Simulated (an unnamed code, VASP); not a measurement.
# NiTe (Imgreite): VASP beside the unnamed code, part 2 of 2

One calculation is typed for both programs; each brings its own data sets and cutoff. How far apart do they land?  The cell comes out of the VASP series on this material, whose earlier steps may have relaxed, scaled or displaced it; both programs get it as it stands.

VASP 6.6.1 and the unnamed code.

So far: Set-up; VASP: relaxation of cell and atoms, LDA.

## 3. The unnamed code: relaxation of cell and atoms, LDA

Level of this step: the unnamed code beside VASP: Kohn-Sham DFT, plane waves, LDA (unnamed code).

The unnamed code runs on its default PAW (the set named soft_2) files.

The same cell, functional (in two slightly different forms), mesh and smearing now go to the unnamed code, which takes its cutoff from its data sets.

File input.yaml:

```yaml
crystal:
  lattice:
    - [3.9365337477, 0.0, 0.0]
    - [-1.9682668739, 3.4091382284, 0.0]
    - [0.0, 0.0, 5.1393174058]
  atoms:
    - { symbol: Te, position: [0.6666666667, 0.3333333333, 0.75] }
    - { symbol: Te, position: [0.3333333333, 0.6666666667, 0.25] }
    - { symbol: Ni, position: [0.0, 0.0, 0.5] }
    - { symbol: Ni, position: [0.0, 0.0, 0.0] }
hamiltonian:
  xc: lda
  pseudopotentials: { kind: paw }
magnetization:
  spin_polarized: true
kpoints:
  mp_grid: { grid: [12, 12, 6] }
scf:
  occupations: { method: gaussian, width: 0.05 }
relax:
  f_tol: 0.01
  max_steps: 60
  cell: { stress_tol: 0.05 }
output:
  forces: true
  stress: true
```

Run with:

```console
dft run input.yaml --threads 4 --pin off --max-ram 9216MiB --backend cpu --events-out ev --progress --plain --runs-dir out
```

Numbers of over 12 decimals in the logs are rounded to 6 here.

Log:

```text
Engine: dft, aarch64-unknown-linux-gnu
Pseudopotentials: kind: paw
Pseudopotential: Te, paw, valence charge 16, recommended cutoff 420 eV (normal), Te.paw
Pseudopotential: Ni, paw, valence charge 18, recommended cutoff 420 eV (normal), Ni.paw
Functional definition: SPW92
  exchange = slater_x
  correlation = pw_c
Crystal: 4 atoms, lattice volume = 68.971 Å³
Basis set: ecut = 420 eV, 1385 PW (Γ)
Bands: 41, of which v1, the nominal top of the filled ones, is band 34 counted from 1 (33 counted from 0)
Symmetry: 24 space group operations
Space group: P63/mmc (ITA 194), of the structure as read, at distance tolerance 4.1e-5 Å
k-points: 76 of 864
Non-local potential: Te, projectors of the file, l = 0: 2, l = 1: 2, l = 2: 2, l = 3: 2
Non-local potential: Ni, projectors of the file, l = 0: 3, l = 1: 2, l = 2: 3, l = 3: 1
PAW form: soft (Blöchl's): semilocal exchange-correlation on the pseudo side does not see the compensation charge
PAW frozen core: Te, regenerated for the run's functional, and the local potential with it (the file was generated under x = pbe(κ = 0.804, μ = 0.219515), c = pbe(β = 0.066725))
PAW frozen core: Ni, regenerated for the run's functional, and the local potential with it (the file was generated under x = pbe(κ = 0.804, μ = 0.219515), c = pbe(β = 0.066725))
PAW one-centre angular grid: Te, 590 points (default); XC on 64 Gauss nodes
PAW one-centre angular grid: Ni, 590 points (default); XC on 64 Gauss nodes
Initial density: superposition of atomic densities (chi_scale 0.1, normalization cell, long waves kept (reshape's long-wave potential 0.00 eV rms))
Initial wavefunctions: pseudopotential atomic-orbital guess
Functional: x = slater, c = lda
SCF iter   1: F=—  HF=-25207.992923 eV  |F-HF|=—  |Δ(HF+E_count)|=         —  Δρ=1.16e-1 (↑1.16e-1 ↓1.16e-1)  dr2=3.52e1  dr2_m=0.00e0  M=0.000 μB ∫|m|=0.000 μB  β_m=0.30  ethr=3.10e-3  ⟨swp⟩=6.1  Hψ=11219  notcnv=0  defer=5
preconditioner: auto → Kerker (q_TF=auto, 2.722 Å⁻¹)  [metal: Δε(μ)=0.012 eV  Ē_g=9.743 eV  σ=0.050 eV  W_gap=0.13  n_scr=22 (ndim 8)  ℏωp=25.3 eV  f_vac=0.000  D(μ)=3.06/eV (n_scr^D=22)]
spin=Collinear: Kerker preconditioning applied to the charge; magnetization (m = ρ↑ − ρ↓) channel mixes plain (no charge-response kernel on spin).
SCF iter   2: F=—  HF=-25203.512834 eV  |F-HF|=—  |Δ(HF+E_count)|=    4.48e0  Δρ=2.59e-2 (↑2.59e-2 ↓2.59e-2)  dr2=2.49e0  dr2_m=0.00e0  M=0.000 μB ∫|m|=0.000 μB  β_m=0.30  ethr=3.10e-3  ⟨swp⟩=3.7  Hψ=7185  notcnv=0  defer=183
SCF iter   3: F=—  HF=-25202.818586 eV  |F-HF|=—  |Δ(HF+E_count)|=   6.94e-1  Δρ=1.93e-2 (↑1.93e-2 ↓1.93e-2)  dr2=2.38e0  dr2_m=0.00e0  M=0.000 μB ∫|m|=0.000 μB  β_m=0.47  ethr=3.10e-3  ⟨swp⟩=2.1  Hψ=4714  notcnv=0  defer=171
SCF iter   4: F=—  HF=-25199.305928 eV  |F-HF|=—  |Δ(HF+E_count)|=    3.51e0  Δρ=1.36e-1 (↑6.34e-2 ↓1.36e-1)  dr2=3.26e0  dr2_m=6.12e0  M=3.791 μB ∫|m|=3.791 μB  ethr=3.10e-3  ⟨swp⟩=2.9  Hψ=4714  notcnv=0  defer=168
Mixer restart at iter 4: flushing history
SCF iter   5: F=—  HF=-25201.593430 eV  |F-HF|=—  |Δ(HF+E_count)|=         —  Δρ=7.78e-2 (↑7.78e-2 ↓3.52e-2)  dr2=9.90e-1  dr2_m=1.93e0  M=1.091 μB ∫|m|=1.125 μB  β_m=0.47  ethr=3.10e-3  ⟨swp⟩=3.8  Hψ=11139  notcnv=0  defer=82
SCF iter   6: F=—  HF=-25201.942958 eV  |F-HF|=—  |Δ(HF+E_count)|=   3.50e-1  Δρ=6.42e-2 (↑3.15e-2 ↓6.42e-2)  dr2=6.49e-1  dr2_m=1.42e0  M=0.599 μB ∫|m|=0.642 μB  β_m=0.74  ethr=1.46e-3  ⟨swp⟩=2.1  Hψ=9358  notcnv=0  defer=273
SCF iter   7: F=—  HF=-25202.534367 eV  |F-HF|=—  |Δ(HF+E_count)|=   5.91e-1  Δρ=6.48e-2 (↑6.48e-2 ↓3.21e-2)  dr2=4.05e0  dr2_m=1.90e-1  M=0.501 μB ∫|m|=0.523 μB  β_m=0.70  ethr=9.54e-4  ⟨swp⟩=3.1  Hψ=13287  notcnv=0  defer=349
SCF iter   8: F=—  HF=-25202.082308 eV  |F-HF|=—  |Δ(HF+E_count)|=   4.52e-1  Δρ=1.12e-2 (↑1.12e-2 ↓9.37e-3)  dr2=1.82e-1  dr2_m=4.25e-3  M=-0.139 μB ∫|m|=0.139 μB  β_m=0.76  ethr=9.54e-4  ⟨swp⟩=2.8  Hψ=13536  notcnv=0  defer=326
SCF iter   9: F=—  HF=-25202.071520 eV  |F-HF|=—  |Δ(HF+E_count)|=   1.08e-2  Δρ=3.85e-3 (↑2.32e-3 ↓3.85e-3)  dr2=2.02e-2  dr2_m=5.01e-4  M=-0.002 μB ∫|m|=0.024 μB  β_m=0.77  ethr=2.68e-4  ⟨swp⟩=2.0  Hψ=7463  notcnv=0  defer=323
Mixer restart at iter 9: flushing history
SCF iter  10: F=—  HF=-25202.069530 eV  |F-HF|=—  |Δ(HF+E_count)|=         —  Δρ=2.46e-4 (↑2.46e-4 ↓2.46e-4)  dr2=2.74e-4  dr2_m=0.00e0  M=0.000 μB ∫|m|=0.000 μB  β_m=0.77  ethr=2.97e-5  ⟨swp⟩=5.7  Hψ=7577  notcnv=0  defer=152
SCF iter  11: F=—  HF=-25202.069652 eV  |F-HF|=—  |Δ(HF+E_count)|=   1.22e-4  Δρ=7.55e-4 (↑7.55e-4 ↓7.55e-4)  dr2=9.59e-4  dr2_m=0.00e0  M=0.000 μB ∫|m|=0.000 μB  β_m=0.77  ethr=4.03e-7  ⟨swp⟩=2.0  Hψ=5228  notcnv=0  defer=151
SCF iter  12: F=—  HF=-25202.069694 eV  |F-HF|=—  |Δ(HF+E_count)|=   4.17e-5  Δρ=7.06e-4 (↑7.06e-4 ↓7.06e-4)  dr2=9.90e-4  dr2_m=0.00e0  M=0.000 μB ∫|m|=0.000 μB  β_m=0.46  ethr=4.03e-7  ⟨swp⟩=2.0  Hψ=5684  notcnv=0  defer=151
SCF iter  13: F=—  HF=-25202.069548 eV  |F-HF|=—  |Δ(HF+E_count)|=   1.45e-4  Δρ=8.84e-5 (↑8.84e-5 ↓8.84e-5)  dr2=2.29e-5  dr2_m=0.00e0  M=0.000 μB ∫|m|=0.000 μB  β_m=0.78  ethr=4.03e-7  ⟨swp⟩=2.0  Hψ=3836  notcnv=0  defer=151
SCF iter  14: F=—  HF=-25202.069545 eV  |F-HF|=—  |Δ(HF+E_count)|=   3.49e-6  Δρ=8.67e-5 (↑8.67e-5 ↓8.67e-5)  dr2=1.68e-5  dr2_m=0.00e0  M=0.000 μB ∫|m|=0.000 μB  β_m=0.87  ethr=3.36e-8  ⟨swp⟩=1.1  Hψ=2953  notcnv=0  defer=151
SCF iter  15: F=-25202.069543 eV  HF=-25202.069543 eV  |F-HF|=3.30e-8  |Δ(HF+E_count)|=   1.98e-6  Δρ=6.58e-6 (↑6.58e-6 ↓6.58e-6)  dr2=8.69e-8  dr2_m=0.00e0  M=0.000 μB ∫|m|=0.000 μB  ethr=1.47e-10  ⟨swp⟩=2.4  Hψ=9409  notcnv=0
SCF 1 converged in 15 iterations: F = -25202.069543 eV  dr2 = 8.69e-8
  greatest PAW one-centre occupation: 1.002 electrons in one spin orbital (limit 2), on the Ni atom at site 3 (counted from 0), in its partial waves of l = 1
the input gives no starting moments: this run first made a single point of its starting geometry. This run's own SCFs start from that state's density, with no starting moments from it.
Initial density: read from a saved state, or passed on in memory by an earlier SCF of this step, an earlier step, the calling program or the single point that the run made first
Stability of the state it starts from, as read at its close in the collinear treatment: not read negative (Ritz values of 1 − χ₀K, real part plus size of imaginary part, from 0.89 to 2.0, by its mixing steps under the symmetry group of the SCF that read it); nothing settles its magnetic order
iter 1 solved again at ethr=6.40e-8 eV; its pass at ethr=3.10e-3 eV (dr2=4.35e-5 eV) is discarded
SCF iter   1: F=—  HF=-25202.069543 eV  |F-HF|=—  |Δ(HF+E_count)|=         —  Δρ=6.52e-6 (↑6.52e-6 ↓6.52e-6)  dr2=8.72e-8  dr2_m=0.00e0  M=0.000 μB ∫|m|=0.000 μB  β_m=0.30  ethr=6.40e-8  ⟨swp⟩=3.4  Hψ=21289  notcnv=0
preconditioner: auto → Kerker (q_TF=auto, 2.722 Å⁻¹)  [metal: Δε(μ)=0.009 eV  Ē_g=8.364 eV  σ=0.050 eV  W_gap=0.10  n_scr=22 (ndim 8)  ℏωp=25.3 eV  f_vac=0.008  D(μ)=4.82/eV (n_scr^D=52)]
spin=Collinear: Kerker preconditioning applied to the charge; magnetization (m = ρ↑ − ρ↓) channel mixes plain (no charge-response kernel on spin).
SCF iter   2: F=-25202.069543 eV  HF=-25202.069543 eV  |F-HF|=9.75e-10  |Δ(HF+E_count)|=   1.29e-8  Δρ=2.00e-6 (↑2.00e-6 ↓2.00e-6)  dr2=1.27e-8  dr2_m=0.00e0  M=0.000 μB ∫|m|=0.000 μB  ethr=1.28e-10  ⟨swp⟩=4.1  Hψ=11134  notcnv=0
SCF 2 converged in 2 iterations: F = -25202.069543 eV  dr2 = 1.27e-8
relax step   1: F+E_penalty+E_count = -25202.06954265 eV  Δ(F+E_penalty+E_count) = +0.000e0 eV  max|allowed force component| = 5.060e-18 eV/Å  Δτ_max = 0.0000 Å  P = -0.109 GPa  Ω = 68.971 Å³  (2 SCF iters, dr2 threshold 1.00e-7 eV, accepted)
[...]
relax step   2: F+E_penalty+E_count = -25202.06960798 eV  Δ(F+E_penalty+E_count) = -6.532e-5 eV  max|allowed force component| = 7.373e-18 eV/Å  Δτ_max = 0.0000 Å  P = +0.020 GPa  Ω = 68.900 Å³  energy of the carried Pulay correction = +3.257e-5 eV  (5 SCF iters, dr2 threshold 7.91e-8 eV, accepted)
[...]
relax step   3: F+E_penalty+E_count = -25202.06956973 eV  Δ(F+E_penalty+E_count) = +3.825e-5 eV  max|allowed force component| = 5.927e-18 eV/Å  Δτ_max = 0.0000 Å  P = +0.020 GPa  Ω = 68.900 Å³  stress off target by 3.70e-2 GPa  SCF on the basis re-selected at this cell (its energy is not comparable with the rows above)  (7 SCF iters)
basis re-selected at this cell: Δ(F+E_penalty+E_count) = +3.825e-5 eV, ΔP = +0.000 GPa vs the last step (what re-selecting the basis moved, of the pressure what is left beyond the Pulay correction that the steps carried, after the strain that the cell walked since its last selection, with what the two solves' SCF thresholds leave and, on support functions, any second-order correction that the steps lacked; it is no m [...]
SCF converged after 7 iterations
Magnetization: 0.0000 μB (34.0000 up, 34.0000 down)
Absolute magnetization: 0.0000 μB (∫|ρ↑−ρ↓|)
Spin contamination: 0.0000 ħ² per cell (⟨S²⟩ above its minimum at these occupations)
Per-site moments (μB) at R_I (Å): [(0.0, 1.076638), (0.0, 1.076638), (0.0, 1.059204), (0.0, 1.059204)]
Free energy (F): -25202.069570 eV
Harris-Foulkes:  -25202.069570 eV  (|F-HF|=7.28e-12)
Internal energy: -25202.063530 eV  (E = F + TS)
E sigma→0 (E₀):  -25202.066550 eV
Entropy (-TS):   -0.006040 eV (-1.510 meV/atom)
Fermi energy:    15.714764 eV
--- Per-component energies (eV) ---
  E_band       = -984.468772
  E_kinetic    = 942.190115
  E_local      = -10088.177646  (includes V_loc(G=0)·N_el)
  E_nonlocal   = 681.077669
  E_hartree    = 4876.297260
  E_xc         = -420.144056
  E_vxc        = -433.073471  (∫ρ·V_xc dr)
  E_paw        = -12159.019565  (= ΣΔE_a)
  E_vpaw       = -1839.080269  (= ΣTr[D̂ρ^β])
  E_aug_tail   = 0.000524  (compensation charges beyond the density's cutoff)
  E_ewald      = -9036.513394
  E_core_change = 2.225563  (= ΣΔE_core)
  E_smearing   = -0.006040  (= −TS)
  E_closure    = 0.000000  (closes the sum)
  Σ components = -25202.069570   (vs F -25202.069570, Δ=0.00e0)
--- Forces (eV/Å), atoms counted from 1 ---
  atom   1  Te     0.00000000    -0.00000000     0.00000000
  atom   2  Te    -0.00000000     0.00000000     0.00000000
  atom   3  Ni    -0.00000000    -0.00000000     0.00000000
  atom   4  Ni    -0.00000000    -0.00000000    -0.00000000
  max |Σ_I F_I| component: 1.73e-18 eV/Å
--- Stress (GPa, compression-positive) ---
        0.037026       0.000000      -0.000000
       -0.000000       0.037026      -0.000000
       -0.000000      -0.000000      -0.013590
  P = ⅓ Tr σ = 0.0202 GPa (0.202 kbar)
--- Relaxed structure (2 steps of the walk, 2 accepted, 1 SCFs on fresh bases) ---
  F+E_penalty+E_count = -25202.06956973 eV   max|allowed force component| = 5.927e-18 eV/Å   (the final SCF, on the basis selected at the relaxed cell)
  cell:  # Å, volume = 68.8995 Å³
    - [3.935953, 2.886323869225215e-11, 0.0]
    - [-1.967977, 3.408636, 0.0]
    - [0.0, 0.0, 5.135534]
  atoms:
    - { symbol: Te, position: [0.666667, 0.333333, 0.750000] }
    - { symbol: Te, position: [0.333333, 0.666667, 0.25] }
    - { symbol: Ni, position: [0, 0, 0.5] }
    - { symbol: Ni, position: [0, 0, 0.0] }
```

Wall time 23 s (4 threads of Arm Neoverse N1, shared host); peak memory 0.6 GiB.

## 4. Differences

Known differences besides the PAW data sets themselves: the two LDA forms differ slightly; both relaxations stop at a tolerance, which leaves soft axes loose, and VASP keeps its plane-wave basis; the data sets hold 68 valence electrons in the unnamed code (default PAW (the set named soft_2) files) and 32 in VASP; the cutoff is 420 eV in the unnamed code and 450 eV in VASP; the unnamed code makes its cores anew for this functional, VASP keeps those of its LDA data sets; the unnamed code adds a Pulay correction to the stress that steers its cell, VASP none. Total energies have different zeros and are not compared.

Both answers:

```
                                         quantity  unnamed  VASP  difference
                                      volume (Å³)   68.90  68.97     -0.10 %
edge a after relaxation, in the typed setting (Å)   3.936  3.937     -0.01 %
edge c after relaxation, in the typed setting (Å)   5.136  5.139     -0.07 %
```

The walks stopped with 0.02 GPa left in the unnamed code and -0.01 GPa in VASP; each walk ends within a tolerance, so the volume difference is uncertain by about these residues over the bulk modulus, most in soft cells.

## 5. Results

```
difference in volume (relaxation of cell and atoms, LDA) : -0.10 %
```

In words: The difference in volume is -0.10 % (relaxation of cell and atoms, LDA), within the 1.2 % picked in this series as the mark of a large difference, as far as the stopping tolerances let one tell. Differences of this kind measure data sets and numerical settings, not the functional's error against experiment.

[Lines on the potential files, build, host, timing and source positions are cut from VASP's logs without a mark.]

[Logs are printed without paths, hosts, clocks, repeated set-up lines and the standing remarks that a program may print on its own settings, such as how far it seeks lower states.]

[Hosts, paths, dates, database ids (printed as entryN), source tags and the programs' standing remarks are cut or masked in the printed files.]
